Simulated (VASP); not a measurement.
**TaAgO3: the band gap up a ladder of functionals**

Aim: the band gap of TaAgO3 at many levels of theory on one cell, with the cost of each. The levels: LDA, PBEsol, r2SCAN, TB-mBJ, AM05, SCAN, HSE06, PBEsol + SOC and TB-mBJ + SOC. The start is a cell from a database of measured crystal structures.

Method: LDA; plane waves and PAW (Ta_pv, Ag, O), in the first sound run; inputs show where later runs differ, in VASP 6.6.1.

### 1. Starting point

The structure is trigonal, space group R3c (No. 161). Conventional cell: a = 5.528 Å, b = 5.528 Å, c = 13.716 Å, α = 90.00°, β = 90.00°, γ = 120.00°. Nearest to Ta lie 6 O at 1.94 to 2.03 Å. Nearest to Ag lie 3 O at 2.46 Å. Nearest to O lie 2 Ta at 1.94 to 2.03 Å and 1 Ag at 2.46 Å. Farther neighbours and most contacts between anions are not listed.

As a file:

```cif
data_structure
_symmetry_space_group_name_H-M 'P 1'
_symmetry_Int_Tables_number 1
_cell_length_a 5.5758
_cell_length_b 5.5758
_cell_length_c 5.5758
_cell_angle_alpha 59.435
_cell_angle_beta 59.435
_cell_angle_gamma 59.435
_cell_volume 121.00
loop_
_atom_site_label
_atom_site_type_symbol
_atom_site_fract_x
_atom_site_fract_y
_atom_site_fract_z
_atom_site_occupancy
Ta1 Ta 0.00000 0.00000 0.00000 1
Ta2 Ta 0.50000 0.50000 0.50000 1
Ag3 Ag 0.24920 0.24920 0.24920 1
Ag4 Ag 0.74920 0.74920 0.74920 1
O5 O 0.81080 0.70090 0.24130 1
O6 O 0.24130 0.81080 0.70090 1
O7 O 0.70090 0.24130 0.81080 1
O8 O 0.74130 0.20090 0.31080 1
O9 O 0.20090 0.31080 0.74130 1
O10 O 0.31080 0.74130 0.20090 1
```

### 2. Bands with LDA, k 3×3×3

The mesh alone shows little of the dispersion and can miss band extrema, so KPOINTS_OPT adds a path through the symmetry points after the self-consistent cycle. LDA, the lowest rung, knows the local density alone.

INCAR reads:

```
SYSTEM = TaAgO3
PREC = Accurate
ENCUT = 520
EDIFF = 1E-06
NELM = 100
ISMEAR = 0
SIGMA = 0.02
LREAL = .FALSE.
ALGO = Normal
GGA = CA
NBANDS = 64
LASPH = .TRUE.
LORBIT = 11
LWAVE = .FALSE.
LCHARG = .FALSE.
KPAR = 2
NCORE = 4
```

POSCAR reads:

```
TaAgO3
1.0
    2.7640500000      1.5958250116      4.5719666667
   -2.7640500000      1.5958250116      4.5719666667
    0.0000000000     -3.1916500231      4.5719666667
Ta Ag O
2 2 6
Direct
    0.0000000000      0.0000000000      0.0000000000
    0.5000000000      0.5000000000      0.5000000000
    0.2492000000      0.2492000000      0.2492000000
    0.7492000000      0.7492000000      0.7492000000
    0.8108000000      0.7009000000      0.2413000000
    0.2413000000      0.8108000000      0.7009000000
    0.7009000000      0.2413000000      0.8108000000
    0.7413000000      0.2009000000      0.3108000000
    0.2009000000      0.3108000000      0.7413000000
    0.3108000000      0.7413000000      0.2009000000
```

KPOINTS reads:

```
Automatic mesh
0
Gamma
3 3 3
0 0 0
```

KPOINTS_OPT reads:

```
Line mode
12
Line-mode
Reciprocal
  0.00000000   0.00000000   0.00000000 GAMMA
  0.50000000   0.00000000   0.00000000 L

  0.50000000   0.00000000   0.00000000 L
  0.50000000   0.24788857  -0.24788857 B1

  0.75211143   0.50000000   0.24788857 B
  0.50000000   0.50000000   0.50000000 Z

  0.50000000   0.50000000   0.50000000 Z
  0.00000000   0.00000000   0.00000000 GAMMA

  0.00000000   0.00000000   0.00000000 GAMMA
  0.37394429   0.00000000  -0.37394429 X

  0.62605571   0.37394429   0.00000000 Q
  0.50000000   0.50000000   0.00000000 F

  0.50000000   0.50000000   0.00000000 F
  0.62605571   0.62605571   0.24788857 P1

  0.62605571   0.62605571   0.24788857 P1
  0.50000000   0.50000000   0.50000000 Z

  0.50000000   0.00000000   0.00000000 L
  0.75211143   0.37394429   0.37394429 P
```

Potentials, in the order of the species: Ta_pv, Ag and O (PBE family, release 64).

Command:

```
$ mpirun -np 8 vasp_std
```

Output:

```text
[banner, memory and clock lines left out]
running    8 mpi-ranks, on    1 nodes
 distrk:  each k-point on    4 cores,    2 groups
 distr:  one band on    4 cores,    1 groups

 POSCAR found type information on POSCAR TaAgO
 POSCAR found :  3 types and      10 ions
|                                                                             |
|               ----> ADVICE to this user running VASP <----                  |
|                                                                             |
|     You enforced a specific xc type in the INCAR file but a different       |
|     [... a line on the potential file left out ...]
|     I HOPE YOU KNOW WHAT YOU ARE DOING!                                     |
|                                                                             |

 LDA part: xc-table for (Slater(with rela. corr.)+CA(PZ))
 , standard interpolation
 POSCAR, INCAR and KPOINTS ok, starting setup
 FFT: planning ... GRIDC
 FFT: planning ... GRID_SOFT
 FFT: planning ... GRID
 WAVECAR not read
 entering main loop
       N       E                     dE             d eps       ncg     rms          rms(c)
DAV:   1     0.682244773266E+03    0.68224E+03   -0.41317E+04   768   0.128E+03
DAV:   2    -0.485047689911E+02   -0.73075E+03   -0.67943E+03   856   0.365E+02
DAV:   3    -0.102373100480E+03   -0.53868E+02   -0.53037E+02   912   0.101E+02
DAV:   4    -0.102952540821E+03   -0.57944E+00   -0.57872E+00   848   0.111E+01
DAV:   5    -0.102957184811E+03   -0.46440E-02   -0.46438E-02   912   0.938E-01    0.495E+01
DAV:   6    -0.883661574555E+02    0.14591E+02   -0.33567E+01   816   0.370E+01    0.179E+01
DAV:   7    -0.878085557888E+02    0.55760E+00   -0.32450E+00   864   0.111E+01    0.143E+01
DAV:   8    -0.877381760391E+02    0.70380E-01   -0.18682E+00   832   0.645E+00    0.690E+00
DAV:   9    -0.876109921210E+02    0.12718E+00   -0.21802E-01   824   0.256E+00    0.873E-01
DAV:  10    -0.876036972021E+02    0.72949E-02   -0.40005E-02   864   0.900E-01    0.585E-01
DAV:  11    -0.876032746364E+02    0.42257E-03   -0.15748E-03   880   0.244E-01    0.157E-01
DAV:  12    -0.876032008800E+02    0.73756E-04   -0.17366E-04   840   0.706E-02    0.885E-02
DAV:  13    -0.876031743921E+02    0.26488E-04   -0.13494E-04   872   0.522E-02    0.108E-02
DAV:  14    -0.876031732724E+02    0.11198E-05   -0.46601E-06   824   0.109E-02    0.253E-03
DAV:  15    -0.876031732558E+02    0.16596E-07   -0.41633E-07   480   0.306E-03
   1 F= -.87603173E+02 E0= -.87603173E+02  d E =-.838547E-55
 Start KPOINTS_OPT (optional k-point list driver)
k-point batch [1-6\108]
       N       E                     dE             ncg
DAV:   1     0.171725525265E+04   -0.23197E+03      768
DAV:   2    -0.249530550862E+04   -0.42126E+04      864
DAV:   3    -0.279326805818E+04   -0.29796E+03      896
DAV:   4    -0.279689891753E+04   -0.36309E+01      912
DAV:   5    -0.279693869521E+04   -0.39778E-01      840
DAV:   6    -0.279693942740E+04   -0.73219E-03      904
DAV:   7    -0.279693944768E+04   -0.20276E-04      840
DAV:   8    -0.279693944822E+04   -0.53968E-06      664
[...]
k-point batch [103-108\108]
       N       E                     dE             ncg
DAV:   1     0.179655453775E+04   -0.10327E+05      768
DAV:   2    -0.251186439101E+04   -0.43084E+04      864
DAV:   3    -0.281673816313E+04   -0.30487E+03      888
DAV:   4    -0.282037027377E+04   -0.36321E+01      888
DAV:   5    -0.282040003908E+04   -0.29765E-01      840
DAV:   6    -0.282040039908E+04   -0.36000E-03      888
DAV:   7    -0.282040040913E+04   -0.10046E-04      800
DAV:   8    -0.282040040950E+04   -0.37511E-06      688
```

The job ended after 41 s (8 MPI ranks of Intel Xeon 6975P-C (Granite Rapids), shared host; peak memory 1.4 GiB; 4.8 min of CPU time).

Lines that name or quote the potential files are left out of all logs, and their timing lines are given in words.

From OUTCAR (step 2):

```text
ion  position               nearest neighbor table
   1  0.000  0.000  0.000-   7 1.94   6 1.94   5 1.94  10 2.03   8 2.03   9 2.03   4 3.39   4 3.39
                             4 3.39   3 3.39   3 3.39   3 3.39   3 3.42   4 3.44
   2  0.500  0.500  0.500-   8 1.94  10 1.94   9 1.94   6 2.03   7 2.03   5 2.03   3 3.39   3 3.39
                             3 3.39   4 3.39   4 3.39   4 3.39   4 3.42   3 3.44
   3  0.249  0.249  0.249-   5 2.46   7 2.46   6 2.46   2 3.39   2 3.39   2 3.39   1 3.39   1 3.39
                             1 3.39   1 3.42   2 3.44
   4  0.749  0.749  0.749-   9 2.46   8 2.46  10 2.46   1 3.39   1 3.39   1 3.39   2 3.39   2 3.39
                             2 3.39   2 3.42   1 3.44
   5  0.811  0.701  0.241-   1 1.94   2 2.03   3 2.46
   6  0.241  0.811  0.701-   1 1.94   2 2.03   3 2.46
   7  0.701  0.241  0.811-   1 1.94   2 2.03   3 2.46
   8  0.741  0.201  0.311-   2 1.94   1 2.03   4 2.46
   9  0.201  0.311  0.741-   2 1.94   1 2.03   4 2.46
  10  0.311  0.741  0.201-   2 1.94   1 2.03   4 2.46

  LATTYP: Found a trigonal (rhomboedric) cell.
 ALAT       =     5.5757967208
 COS(alpha) =     0.5085176556

 Subroutine GETGRP returns: Found  6 space group operations
 (whereof  3 operations were pure point group operations)

The static configuration has the point symmetry C_3 .
 The point group associated with its full space group is C_3v.

 Found      6 irreducible k-points:

   k-points           NKPTS =      6   k-points in BZ     NKDIM =      6   number of bands    NBANDS=     64

   dimension x,y,z NGX =    42 NGY =   42 NGZ =   42
   dimension x,y,z NGXF=    84 NGYF=   84 NGZF=   84

   ENCUT  =  520.0 eV  38.22 Ry    6.18 a.u.  10.37 10.37 10.37*2*pi/ulx,y,z

   NELECT =      80.0000    total number of electrons

 k-points in reciprocal lattice and weights: Automatic mesh
   0.00000000  0.00000000  0.00000000       0.037
   0.33333333  0.00000000 -0.00000000       0.222
   0.33333333  0.33333333 -0.00000000       0.222
  -0.33333333  0.33333333  0.00000000       0.222
   0.33333333  0.33333333  0.33333333       0.074
  -0.33333333  0.33333333  0.33333333       0.222

 average (electrostatic) potential at core
       1 -38.7541       2 -38.7541       3 -72.2629       4 -72.2629       5 -70.2397
       6 -70.2397       7 -70.2397       8 -70.2397       9 -70.2397      10 -70.2397

 E-fermi :   3.7874

 k-point     1 :       0.0000    0.0000    0.0000
  band No.  band energies     occupation
    ...
     36       2.8629      2.00000
     37       2.8629      2.00000
     38       3.0750      2.00000
     39       3.4723      2.00000
     40       3.4723      2.00000
     41       5.6392      0.00000
     42       5.7447      0.00000
     43       5.7447      0.00000
     44       5.8241      0.00000
     45       7.6201      0.00000
    ...

 k-point     2 :       0.3333    0.0000   -0.0000
  band No.  band energies     occupation
    ...
     36       3.1570      2.00000
     37       3.1838      2.00000
     38       3.2209      2.00000
     39       3.4987      2.00000
     40       3.5676      2.00000
     41       6.3041      0.00000
     42       6.7489      0.00000
     43       6.8905      0.00000
     44       7.7168      0.00000
     45       8.0637      0.00000
    ...

 k-point     3 :       0.3333    0.3333   -0.0000
  band No.  band energies     occupation
    ...
     36       3.1798      2.00000
     37       3.2681      2.00000
     38       3.3400      2.00000
     39       3.4299      2.00000
     40       3.4957      2.00000
     41       5.5897      0.00000
     42       7.3351      0.00000
     43       7.4357      0.00000
     44       7.7709      0.00000
     45       8.1684      0.00000
    ...

  Total       -3.3504974     -3.3504974     -2.4230400      0.0000000     -0.0000000      0.0000000
  in kB      -44.3643782    -44.3643782    -32.0837925      0.0000000     -0.0000000      0.0000000
  external PRESSURE =     -40.2708497 kB  Pullay stress =       0.0000000 kB

  energy-cutoff  :      520.00
  volume of cell :      121.00
      direct lattice vectors                 reciprocal lattice vectors
     2.764050000  1.595825012  4.571966667     0.180893978  0.104439187  0.072908085
    -2.764050000  1.595825012  4.571966667    -0.180893978  0.104439187  0.072908085
     0.000000000 -3.191650023  4.571966667     0.000000000 -0.208878374  0.072908085

 POSITION                                       TOTAL-FORCE (eV/Angst)
 -----------------------------------------------------------------------------------
      0.00000      0.00000      0.00000         0.000000      0.000000      0.318838
      0.00000      0.00000      6.85795         0.000000      0.000000      0.318838
      0.00000      0.00000      3.41800         0.000000     -0.000000     -0.015477
      0.00000      0.00000     10.27595         0.000000     -0.000000     -0.015477
      0.30377      1.64226      8.01466         0.249961     -0.732567     -0.101120
     -1.57413     -0.55806      8.01466         0.509441      0.582756     -0.101120
      1.27036     -1.08420      8.01466        -0.759402      0.149811     -0.101120
      1.49369      0.51162      5.72867         0.759402      0.149811     -0.101120
     -0.30377     -1.54939      5.72867        -0.249961     -0.732567     -0.101120
     -1.18992      1.03777      5.72867        -0.509441      0.582756     -0.101120
 -----------------------------------------------------------------------------------
    total drift:                                0.000000      0.000000     -0.001708

  FREE ENERGIE OF THE ION-ELECTRON SYSTEM (eV)
  ---------------------------------------------------
  free  energy   TOTEN  =       -87.6031732558 eV

  energy  without entropy=      -87.6031732558  energy(sigma->0) =      -87.60317326

 total charge
# of ion       s       p       d       tot
------------------------------------------
    1        0.349   6.366   2.093   8.808
    2        0.349   6.366   2.093   8.808
    3        0.168   0.141   9.385   9.694
    4        0.168   0.141   9.385   9.694
    5        1.556   3.475   0.000   5.031
    6        1.556   3.475   0.000   5.031
    7        1.556   3.475   0.000   5.031
    8        1.556   3.475   0.000   5.031
    9        1.556   3.475   0.000   5.031
   10        1.556   3.475   0.000   5.031
--------------------------------------------------
tot         10.371  33.866  22.957  67.194

[... 3 further parts left out ...]
```

Spin-orbit coupling is off here; with elements this heavy it splits and shifts levels by tenths of an eV or more. The PAW data sets were made with PBE, though LDA sets exist; this is a small mismatch. At this level the cell is under a tension of 4.0 GPa, so at these settings it is away from equilibrium.

This step gave:

```
SCF cycles                        : 15
electrons                         : 80
bands                             : 64
irreducible k-points              : 6
symmetry operations               : 6
free energy (TOTEN)               : -87.6032 eV
Fermi energy                      : 3.787 eV
pressure                          : -4.027 GPa
metallic                          : no
least gap on mesh and path        : 1.899 eV
least direct gap on mesh and path : 1.992 eV
valence top at k                  : 0.5917, 0.1360, 0.1360
conduction bottom at k            : 0.5, 0.5, 0
least direct gap at k             : 0.5, 0.5, 0
```

The electronic bands at the labelled points (eV, zero at the valence-band top; v1 is the highest filled band, c1 the lowest empty one):

```csv
point,v4,v3,v2,v1,c1,c2,c3,c4
Γ,-0.78,-0.57,-0.17,-0.17,2.00,2.10,2.10,2.18
0.45 of the way,-0.71,-0.34,-0.24,-0.10,2.36,2.59,2.69,3.23
L,-0.26,-0.26,-0.07,-0.07,3.42,3.42,4.05,4.05
0.45 of the way,-0.39,-0.39,-0.19,-0.19,3.43,3.43,3.92,3.92
B1,-0.39,-0.39,-0.21,-0.21,3.23,3.23,4.31,4.31
jump to B,-0.39,-0.39,-0.21,-0.21,3.23,3.23,4.31,4.31
0.45 of the way,-0.36,-0.36,-0.27,-0.27,3.38,3.38,4.20,4.20
Z,-0.23,-0.23,-0.23,-0.23,3.37,3.37,4.24,4.24
0.55 of the way,-0.78,-0.42,-0.12,-0.12,2.21,2.74,2.74,3.26
Γ,-0.78,-0.57,-0.17,-0.17,2.00,2.10,2.10,2.18
0.45 of the way,-0.64,-0.29,-0.25,-0.13,2.62,2.73,2.91,3.59
X,-0.48,-0.29,-0.20,-0.11,2.65,3.90,4.07,4.25
jump to Q,-0.48,-0.29,-0.20,-0.11,2.65,3.90,4.07,4.25
0.45 of the way,-0.34,-0.23,-0.15,-0.09,2.16,3.96,4.22,4.37
F,-0.21,-0.19,-0.12,-0.09,1.90,3.97,4.24,4.44
0.45 of the way,-0.27,-0.22,-0.16,-0.09,2.09,3.99,4.22,4.44
P1,-0.48,-0.24,-0.24,-0.09,2.65,3.94,4.08,4.47
0.55 of the way,-0.42,-0.36,-0.35,-0.17,3.30,3.61,4.00,4.12
Z,-0.23,-0.23,-0.23,-0.23,3.37,3.37,4.24,4.24
jump to L,-0.26,-0.26,-0.07,-0.07,3.42,3.42,4.05,4.05
0.45 of the way,-0.44,-0.43,-0.22,0.00,3.30,3.57,3.90,4.20
P,-0.48,-0.24,-0.24,-0.09,2.65,3.94,4.08,4.47
```

Of the projections kept (Ta, Ag, O), the largest for each band there; the rest of the weight can lie on other orbitals:

```csv
point,v4,v3,v2,v1,c1,c2,c3,c4
Γ,Ag 0.53,O 0.54,O 0.70,O 0.70,Ta 0.62,Ta 0.92,Ta 0.92,Ta 0.49
L,Ag 0.58,Ag 0.58,Ag 0.60,Ag 0.60,Ta 0.75,Ta 0.75,Ta 0.77,Ta 0.77
B1,Ag 0.69,Ag 0.69,Ag 0.59,Ag 0.59,Ta 0.78,Ta 0.78,Ta 0.69,Ta 0.69
B,Ag 0.69,Ag 0.69,Ag 0.59,Ag 0.59,Ta 0.78,Ta 0.78,Ta 0.69,Ta 0.69
Z,Ag 0.56,Ag 0.56,Ag 0.56,Ag 0.56,Ta 0.75,Ta 0.75,Ta 0.77,Ta 0.77
Γ,Ag 0.53,O 0.54,O 0.70,O 0.70,Ta 0.62,Ta 0.92,Ta 0.92,Ta 0.49
```

Force by atom:

```csv
atom,x (eV/Å),y (eV/Å),z (eV/Å),size
Ta1,0.000,0.000,0.319,0.319
Ta2,0.000,0.000,0.319,0.319
Ag3,0.000,0.000,-0.015,0.015
Ag4,0.000,0.000,-0.015,0.015
O5,0.250,-0.733,-0.101,0.781
O6,0.509,0.583,-0.101,0.781
O7,-0.759,0.150,-0.101,0.781
O8,0.759,0.150,-0.101,0.781
O9,-0.250,-0.733,-0.101,0.781
O10,-0.509,0.583,-0.101,0.781
```

The gap is 1.90 eV, indirect.

(Continued in part 2 of 5.)

[Lines on the potential files, build, host, timing and source positions are cut from VASP's logs without a mark.]

[Logs are printed without paths, hosts, clocks, repeated set-up lines and the standing remarks that a program may print on its own settings, such as how far it seeks lower states.]

[Hosts, paths, dates, database ids (printed as entryN), source tags and the programs' standing remarks are cut or masked in the printed files.]

[A measured line is paired with the nearest computed mode of its activity, which favours agreement.]

[In band tables of VASP the shares of atoms and orbitals are scaled to a sum of 1 inside the atoms' spheres.]
